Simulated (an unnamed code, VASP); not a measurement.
**Cross-check of CaF2 (CaF2 (Fm-3m)) between VASP and the unnamed code**

One calculation is typed for both programs; each brings its own data sets and cutoff. How far apart do they land? The structure shown is the end of the unnamed-code relaxation below.

Method: plane waves, with VASP 6.6.1 beside it; single point at PBE, in the unnamed code.

## (1) Starting point

It takes space group Fm-3m (No. 225, cubic). The conventional cell has a = 5.510 Å, b = 5.510 Å, c = 5.510 Å, α = 90.00°, β = 90.00°, γ = 90.00°. Ca has 8 F at 2.39 Å nearest. Nearest to F lie 4 Ca at 2.39 Å. Farther neighbours and most contacts between anions are not listed.

## (2) the unnamed code: relaxation, PBE

The unnamed code runs on its default PAW (the set named soft_2) files.

This run makes the geometry at which the two programs are then compared.

input.yaml

```yaml
crystal:
  lattice:
    - [0.0, 2.731, 2.731]
    - [2.731, 0.0, 2.731]
    - [2.731, 2.731, 0.0]
  atoms:
    - { symbol: Ca, position: [0.0, 0.0, 0.0] }
    - { symbol: F, position: [0.25, 0.25, 0.25] }
    - { symbol: F, position: [0.75, 0.75, 0.75] }
basis:
  ecutwfc: 420
  xc_grid: 2
hamiltonian:
  xc: pbe
kpoints:
  mp_grid: { grid: [9, 9, 9] }
scf:
  occupations: { method: fixed }
  max_iter: 120
relax:
  f_tol: 0.005
  max_steps: 60
  cell: {}
output:
  forces: true
  stress: true
checkpoint:
  write: "../cell.run"
  compress: false
  write_wavefunctions: false
  write_every: 100000
```

Started as:

```bash
$ dft run input.yaml --threads 4 --pin off --max-ram 14131MiB --backend cpu --events-out ev --progress --plain --runs-dir out
```

Numbers of over 12 decimals in the logs are rounded to 6 here.

Output:

```text
Engine: dft, x86_64-unknown-linux-gnu
Pseudopotentials: kind: paw
Pseudopotential: Ca, paw, valence charge 10, recommended cutoff 420 eV (normal), Ca.paw
Pseudopotential: F, paw, valence charge 7, recommended cutoff 420 eV (normal), F.paw
Functional definition: PBE
  parameter kappa = 0.804
  parameter beta = 0.066725
  exchange = pbe_x(kappa = kappa, mu = beta*pi^2/3)
  correlation = pbe_c(beta = beta)
Crystal: 3 atoms, lattice volume = 40.738 Å³
Basis set: ecut = 420 eV, 821 PW (Γ), exchange–correlation on 54×54×54 points (8 copies of the dense FFT grid, shifted against one another)
Bands: 16, of which v1, the nominal top of the filled ones, is band 12 counted from 1 (11 counted from 0)
Symmetry: 48 space group operations
Space group: Fm-3m (ITA 225), of the structure as read, at distance tolerance 3.4e-5 Å
k-points: 35 of 729
Non-local potential: Ca, projectors of the file, l = 0: 3, l = 1: 2, l = 2: 2
Non-local potential: F, projectors of the file, l = 0: 2, l = 1: 2, l = 2: 1
PAW form: soft (Blöchl's): semilocal exchange-correlation on the pseudo side does not see the compensation charge
PAW one-centre angular grid: Ca, 110 points (default); XC on 64 Gauss nodes
PAW one-centre angular grid: F, 110 points (default); XC on 64 Gauss nodes
Initial density: superposition of atomic densities (neutral atoms: chi_scale 0, normalization atom), corrected by the library's trained network
Initial wavefunctions: pseudopotential atomic-orbital guess
Functional: x = pbe(κ = 0.804, μ = 0.219515), c = pbe(β = 0.066725)
SCF iter   1: F=—  HF=-3439.803410 eV  |F-HF|=—  |Δ(HF+E_count)|=         —  Δρ=8.32e-4  dr2=1.68e-4  ethr=1.77e-3  ⟨swp⟩=4.6  Hψ=2857  notcnv=0  defer=34
preconditioner: auto → none  [insulator: Δε(μ)=7.324 eV  Ē_g=18.425 eV  n_scr=14 (ndim 8)  ℏωp=27.3 eV  f_vac=0.118  ε∞_Penn≈3.2]
SCF iter   2: F=—  HF=-3439.803715 eV  |F-HF|=—  |Δ(HF+E_count)|=   3.05e-4  Δρ=1.00e-3  dr2=2.95e-4  ethr=7.00e-7  ⟨swp⟩=2.1  Hψ=1337  notcnv=0  defer=66
SCF iter   3: F=—  HF=-3439.803670 eV  |F-HF|=—  |Δ(HF+E_count)|=   4.49e-5  Δρ=3.36e-4  dr2=3.56e-5  ethr=7.00e-7  ⟨swp⟩=2.0  Hψ=799  notcnv=0  defer=51
SCF iter   4: F=—  HF=-3439.803449 eV  |F-HF|=—  |Δ(HF+E_count)|=   2.21e-4  Δρ=4.94e-5  dr2=3.11e-7  ethr=1.48e-7  ⟨swp⟩=2.0  Hψ=939  notcnv=0  defer=54
SCF iter   5: F=—  HF=-3439.803452 eV  |F-HF|=—  |Δ(HF+E_count)|=   3.08e-6  Δρ=3.08e-5  dr2=2.96e-7  ethr=1.30e-9  ⟨swp⟩=2.0  Hψ=980  notcnv=0  defer=56
SCF iter   6: F=-3439.803452 eV  HF=-3439.803452 eV  |F-HF|=4.88e-8  |Δ(HF+E_count)|=   5.11e-8  Δρ=1.25e-5  dr2=5.71e-8  ethr=4.17e-10  ⟨swp⟩=2.7  Hψ=1887  notcnv=0
SCF 1 converged in 6 iterations: F = -3439.803452 eV  dr2 = 5.71e-8
  greatest PAW one-centre occupation: 0.995 electrons in one spin orbital (limit 2), on the Ca atom at site 0 (counted from 0), in its partial waves of l = 0
relax step   1: F+E_penalty+E_count = -3439.80345207 eV  Δ(F+E_penalty+E_count) = +0.000e0 eV  max|allowed force component| = 3.662e-18 eV/Å  Δτ_max = 0.0000 Å  P = +2.204 GPa  Ω = 40.738 Å³  (6 SCF iters, dr2 threshold 1.00e-7 eV, accepted)
[...]
relax step   2: F+E_penalty+E_count = -3439.80698581 eV  Δ(F+E_penalty+E_count) = -3.534e-3 eV  max|allowed force component| = 2.390e-17 eV/Å  Δτ_max = 0.0000 Å  P = +0.214 GPa  Ω = 41.632 Å³  energy of the carried Pulay correction = -3.134e-3 eV  (5 SCF iters, dr2 threshold 3.00e-7 eV, accepted)
[...]
relax step   3: F+E_penalty+E_count = -3439.80671233 eV  Δ(F+E_penalty+E_count) = +2.735e-4 eV  max|allowed force component| = 2.506e-17 eV/Å  Δτ_max = 0.0000 Å  P = +0.006 GPa  Ω = 41.730 Å³  energy of the carried Pulay correction = -3.476e-3 eV  (4 SCF iters, dr2 threshold 1.15e-7 eV, accepted)
[...]
relax step   4: F+E_penalty+E_count = -3439.81074436 eV  Δ(F+E_penalty+E_count) = -4.032e-3 eV  max|allowed force component| = 2.621e-17 eV/Å  Δτ_max = 0.0000 Å  P = +0.211 GPa  Ω = 41.730 Å³  stress off target by 2.11e-1 GPa  SCF on the basis re-selected at this cell (its energy is not comparable with the rows above)  (6 SCF iters)
[...]
relax step   5: F+E_penalty+E_count = -3439.81046282 eV  Δ(F+E_penalty+E_count) = +2.815e-4 eV  max|allowed force component| = 3.161e-17 eV/Å  Δτ_max = 0.0000 Å  P = +0.015 GPa  Ω = 41.831 Å³  energy of the carried Pulay correction = -3.525e-4 eV  (4 SCF iters, dr2 threshold 1.12e-7 eV, accepted)
[...]
relax step   6: F+E_penalty+E_count = -3439.81084702 eV  Δ(F+E_penalty+E_count) = -3.842e-4 eV  max|allowed force component| = 3.662e-17 eV/Å  Δτ_max = 0.0000 Å  P = +0.024 GPa  Ω = 41.831 Å³  stress off target by 2.39e-2 GPa  SCF on the basis re-selected at this cell (its energy is not comparable with the rows above)  (5 SCF iters)
basis re-selected at this cell: Δ(F+E_penalty+E_count) = -3.842e-4 eV, ΔP = +0.009 GPa vs the last step (what re-selecting the basis moved, of the pressure what is left beyond the Pulay correction that the steps carried, after the strain that the cell walked since its last selection, with what the two solves' SCF thresholds leave and, on support functions, any second-order correction that the steps lacked; it is no m [...]
SCF converged after 5 iterations
Free energy (F): -3439.810847 eV
Harris-Foulkes:  -3439.810847 eV  (|F-HF|=1.36e-12)
Internal energy: -3439.810847 eV  (E = F + TS)
E sigma→0 (E₀):  -3439.810847 eV
Fermi energy:    3.057731 eV
--- Per-component energies (eV) ---
  E_band       = -192.907869
  E_kinetic    = 693.075253
  E_local      = -1810.182972  (includes V_loc(G=0)·N_el)
  E_nonlocal   = 210.008829
  E_hartree    = 644.597529
  E_xc         = -298.821170
  E_vxc        = -378.290950  (∫ρ·V_xc dr)
  E_paw        = -1259.459094  (= ΣΔE_a)
  E_vpaw       = -196.717146  (= ΣTr[D̂ρ^β])
  E_aug_tail   = 0.004085  (compensation charges beyond the density's cutoff)
  E_ewald      = -1619.033307
  E_smearing   = -0.000000  (= −TS)
  E_closure    = -0.000000  (closes the sum)
  Σ components = -3439.810847   (vs F -3439.810847, Δ=0.00e0)
--- Forces (eV/Å), atoms counted from 1 ---
  atom   1  Ca    -0.00000000     0.00000000     0.00000000
  atom   2  F      0.00000000     0.00000000     0.00000000
  atom   3  F     -0.00000000    -0.00000000    -0.00000000
  max |Σ_I F_I| component: 4.63e-18 eV/Å
--- Stress (GPa, compression-positive) ---
        0.023857      -0.000000      -0.000000
       -0.000000       0.023857       0.000000
       -0.000000       0.000000       0.023857
  P = ⅓ Tr σ = 0.0239 GPa (0.239 kbar)
--- Relaxed structure (4 steps of the walk, 4 accepted, 2 SCFs on fresh bases) ---
  F+E_penalty+E_count = -3439.81084702 eV   max|allowed force component| = 3.662e-17 eV/Å   (the final SCF, on the basis selected at the relaxed cell)
  cell:  # Å, volume = 41.8309 Å³
    - [0, 2.755218, 2.755218]
    - [2.755218, 0, 2.755218]
    - [2.755218, 2.755218, 0]
  atoms:
    - { symbol: Ca, position: [0, 0, 0] }
    - { symbol: F, position: [0.25, 0.25, 0.25] }
    - { symbol: F, position: [0.75, 0.75, 0.75] }
```

Elapsed: 1.3 s, on 4 threads of Intel Xeon Platinum 8559C (Emerald Rapids), shared host; peak memory 0.36 GiB.

In the SCF lines HF is the Harris–Foulkes energy and dr2 the Hartree energy of the density residual, in eV; the loop may stop once dr2 is under the threshold and the program's other checks hold. Hψ counts applications of the Hamiltonian.

## (3) VASP: single point, PBE

The same cell, functional and mesh now go to VASP, with its own data sets and cutoff.

Lines of VASP's logs that name or quote its potential files are left out.

INCAR

```
SYSTEM = CaF2
PREC = Accurate
ENCUT = 520
EDIFF = 1E-06
NELM = 100
ISMEAR = 0
SIGMA = 0.01
LREAL = .FALSE.
ALGO = Normal
GGA = PE
NBANDS = 18
LORBIT = 11
LWAVE = .FALSE.
LCHARG = .FALSE.
KPAR = 2
ISIF = 2
```

POSCAR

```
CaF2
1.0
    0.0000000000      2.7552176109      2.7552176109
    2.7552176109      0.0000000000      2.7552176109
    2.7552176109      2.7552176109      0.0000000000
Ca F
1 2
Direct
    0.0000000000      0.0000000000      0.0000000000
    0.2500000000      0.2500000000      0.2500000000
    0.7500000000      0.7500000000      0.7500000000
```

KPOINTS

```
Automatic mesh
0
Gamma
9 9 9
0 0 0
```

PAW data sets: Ca_sv and F (PBE family, release 64).

Started as:

```bash
$ mpirun -np 2 vasp_std
```

Output:

```text
[banner, memory and clock lines left out]
running    2 mpi-ranks, on    1 nodes
 distrk:  each k-point on    1 cores,    2 groups
 distr:  one band on    1 cores,    1 groups

 POSCAR found type information on POSCAR CaF
 POSCAR found :  2 types and       3 ions
 LDA part: xc-table for (Slater+PW92), standard interpolation
 POSCAR, INCAR and KPOINTS ok, starting setup
 FFT: planning ... GRIDC
 FFT: planning ... GRID_SOFT
 FFT: planning ... GRID
 WAVECAR not read
 entering main loop
       N       E                     dE             d eps       ncg     rms          rms(c)
DAV:   1     0.214704283766E+03    0.21470E+03   -0.13670E+04  1260   0.135E+03
DAV:   2    -0.753553810988E+01   -0.22224E+03   -0.21610E+03  1580   0.354E+02
DAV:   3    -0.182894136607E+02   -0.10754E+02   -0.10726E+02  1380   0.840E+01
DAV:   4    -0.186478730016E+02   -0.35846E+00   -0.35819E+00  2094   0.124E+01
DAV:   5    -0.186503817893E+02   -0.25088E-02   -0.25087E-02  1390   0.114E+00    0.803E+00
DAV:   6    -0.173140779030E+02    0.13363E+01   -0.61758E+00  1302   0.169E+01    0.309E+00
DAV:   7    -0.173165586514E+02   -0.24807E-02   -0.15348E-01  1544   0.358E+00    0.171E+00
DAV:   8    -0.173358209700E+02   -0.19262E-01   -0.39006E-02  1482   0.216E+00    0.184E-01
DAV:   9    -0.173394729843E+02   -0.36520E-02   -0.79472E-03  1632   0.631E-01    0.140E-01
DAV:  10    -0.173402385333E+02   -0.76555E-03   -0.14213E-03  1386   0.307E-01    0.166E-02
DAV:  11    -0.173402578458E+02   -0.19313E-04   -0.49680E-05  1612   0.616E-02    0.988E-03
DAV:  12    -0.173402646862E+02   -0.68404E-05   -0.14544E-05  1554   0.343E-02    0.448E-03
DAV:  13    -0.173402645201E+02    0.16609E-06   -0.46036E-06  1596   0.172E-02
   1 F= -.17340265E+02 E0= -.17340265E+02  d E =-.411920E-66
```

Parts of OUTCAR (step 3):

```text
ion  position               nearest neighbor table
   1  0.000  0.000  0.000-   3 2.39   3 2.39   3 2.39   2 2.39   2 2.39   2 2.39   3 2.39   2 2.39

  LATTYP: Found a face centered cubic cell.
 ALAT       =     5.5104352218

 Subroutine GETGRP returns: Found 48 space group operations
 (whereof 48 operations were pure point group operations)

The static configuration has the point symmetry O_h .

 Found     35 irreducible k-points:

   k-points           NKPTS =     35   k-points in BZ     NKDIM =     35   number of bands    NBANDS=     18

   dimension x,y,z NGX =    30 NGY =   30 NGZ =   30
   dimension x,y,z NGXF=    60 NGYF=   60 NGZF=   60

   ENCUT  =  520.0 eV  38.22 Ry    6.18 a.u.   7.24  7.24  7.24*2*pi/ulx,y,z

   NELECT =      24.0000    total number of electrons

 k-points in reciprocal lattice and weights: Automatic mesh
   0.00000000  0.00000000  0.00000000       0.001
   0.11111111  0.00000000  0.00000000       0.011
   0.22222222  0.00000000  0.00000000       0.011
   0.33333333  0.00000000  0.00000000       0.011
   0.44444444  0.00000000  0.00000000       0.011
   0.11111111  0.11111111  0.00000000       0.008
   0.22222222  0.11111111  0.00000000       0.033
   0.33333333  0.11111111  0.00000000       0.033
   0.44444444  0.11111111  0.00000000       0.033
[...]
-0.33333333  0.44444444  0.11111111       0.033
  -0.33333333  0.44444444  0.22222222       0.033

 average (electrostatic) potential at core
       1 -46.1136       2 -76.9559       3 -76.9559

 E-fermi :  -1.0054

 k-point     1 :       0.0000    0.0000    0.0000
  band No.  band energies     occupation
    ...
      8      -3.1358      2.00000
      9      -3.1358      2.00000
     10      -1.3595      2.00000
     11      -1.3595      2.00000
     12      -1.3595      2.00000
     13       6.0145      0.00000
     14       7.9523      0.00000
     15       7.9523      0.00000
     16       9.9115      0.00000
     17       9.9115      0.00000
    ...

 k-point     2 :       0.1111    0.0000    0.0000
  band No.  band energies     occupation
    ...
      8      -3.0824      2.00000
      9      -3.0402      2.00000
     10      -1.5009      2.00000
     11      -1.4144      2.00000
     12      -1.4144      2.00000
     13       6.3310      0.00000
     14       7.9764      0.00000
     15       7.9764      0.00000
     16       9.7946      0.00000
     17       9.8818      0.00000
    ...

 k-point     3 :       0.2222    0.0000    0.0000
  band No.  band energies     occupation
    ...
      8      -2.9376      2.00000
      9      -2.8016      2.00000
     10      -1.8187      2.00000
     11      -1.5594      2.00000
     12      -1.5594      2.00000
     13       7.0964      0.00000
     14       8.0370      0.00000
     15       8.0370      0.00000
     16       9.5769      0.00000
     17       9.8068      0.00000
    ...

  Total        0.0812709      0.0812709      0.0812709      0.0000000     -0.0000000      0.0000000
  in kB        3.1127770      3.1127770      3.1127770      0.0000000     -0.0000000      0.0000000
  external PRESSURE =       3.1127770 kB  Pullay stress =       0.0000000 kB

  energy-cutoff  :      520.00
  volume of cell :       41.83
      direct lattice vectors                 reciprocal lattice vectors
     0.000000000  2.755217611  2.755217611    -0.181473869  0.181473869  0.181473869
     2.755217611  0.000000000  2.755217611     0.181473869 -0.181473869  0.181473869
     2.755217611  2.755217611  0.000000000     0.181473869  0.181473869 -0.181473869

 POSITION                                       TOTAL-FORCE (eV/Angst)
 -----------------------------------------------------------------------------------
      0.00000      0.00000      0.00000         0.000000     -0.000000     -0.000000
      1.37761      1.37761      1.37761         0.000000      0.000000      0.000000
      4.13283      4.13283      4.13283        -0.000000     -0.000000     -0.000000
 -----------------------------------------------------------------------------------
    total drift:                                0.000000     -0.000000      0.000000

  FREE ENERGIE OF THE ION-ELECTRON SYSTEM (eV)
  ---------------------------------------------------
  free  energy   TOTEN  =       -17.3402645201 eV

  energy  without entropy=      -17.3402645201  energy(sigma->0) =      -17.34026452

 total charge
# of ion       s       p       d       tot
------------------------------------------
    1        2.019   5.866   0.205   8.090
    2        1.733   4.385   0.000   6.118
    3        1.733   4.385   0.000   6.118
--------------------------------------------------
tot          5.485  14.637   0.205  20.326

[... 3 further parts left out ...]
```

The run ends at a pressure of 0.31 GPa.

## (4) Side by side

Known differences besides the PAW data sets themselves: fixed occupations in the unnamed code, narrow Gaussian smearing in VASP; the cutoff is 420 eV in the unnamed code and 520 eV in VASP; VASP leaves aspherical gradient terms in its spheres out (LASPH is not set), the unnamed code keeps them; the unnamed code's pressure holds a Pulay correction, VASP's none. Total energies have different zeros and are not compared.

Compared:

```tsv
quantity	unnamed code	VASP	difference
pressure (GPa)	0.02	0.31	-0.29
gap on the k mesh (eV)	7.161	7.140	+0.022
```

## (5) Further runs

How far does this hang on the set-up? Further runs change one program's set-up at a time, as the table lists.

```tsv
run	difference in gap on the k mesh (eV)
as above	0.022
VASP with the data sets Ca_sv_GW and F_GW and a cutoff of 790 eV	0.0084
VASP with the data sets Ca_sv and F_h and a cutoff of 1240 eV	0.016
```

## (6) Results

| Item | Value |
| --- | --- |
| difference in gap on the k mesh (single point, PBE) | 0.022 eV |

**Reading.** The difference in gap on the k mesh is 0.022 eV (single point, PBE), within the 0.08 eV picked in this series as the mark of a large difference. For single point, PBE: with VASP with the data sets Ca_sv_GW and F_GW and a cutoff of 790 eV the difference in gap on the k mesh shrinks in size, from 0.022 to 0.0084 eV. Differences of this kind measure data sets and numerical settings, not the functional's error against experiment.

[Lines on the potential files, build, host, timing and source positions are cut from VASP's logs without a mark.]

[Logs are printed without paths, hosts, clocks, repeated set-up lines and the standing remarks that a program may print on its own settings, such as how far it seeks lower states.]

[Hosts, paths, dates, database ids (printed as entryN), source tags and the programs' standing remarks are cut or masked in the printed files.]
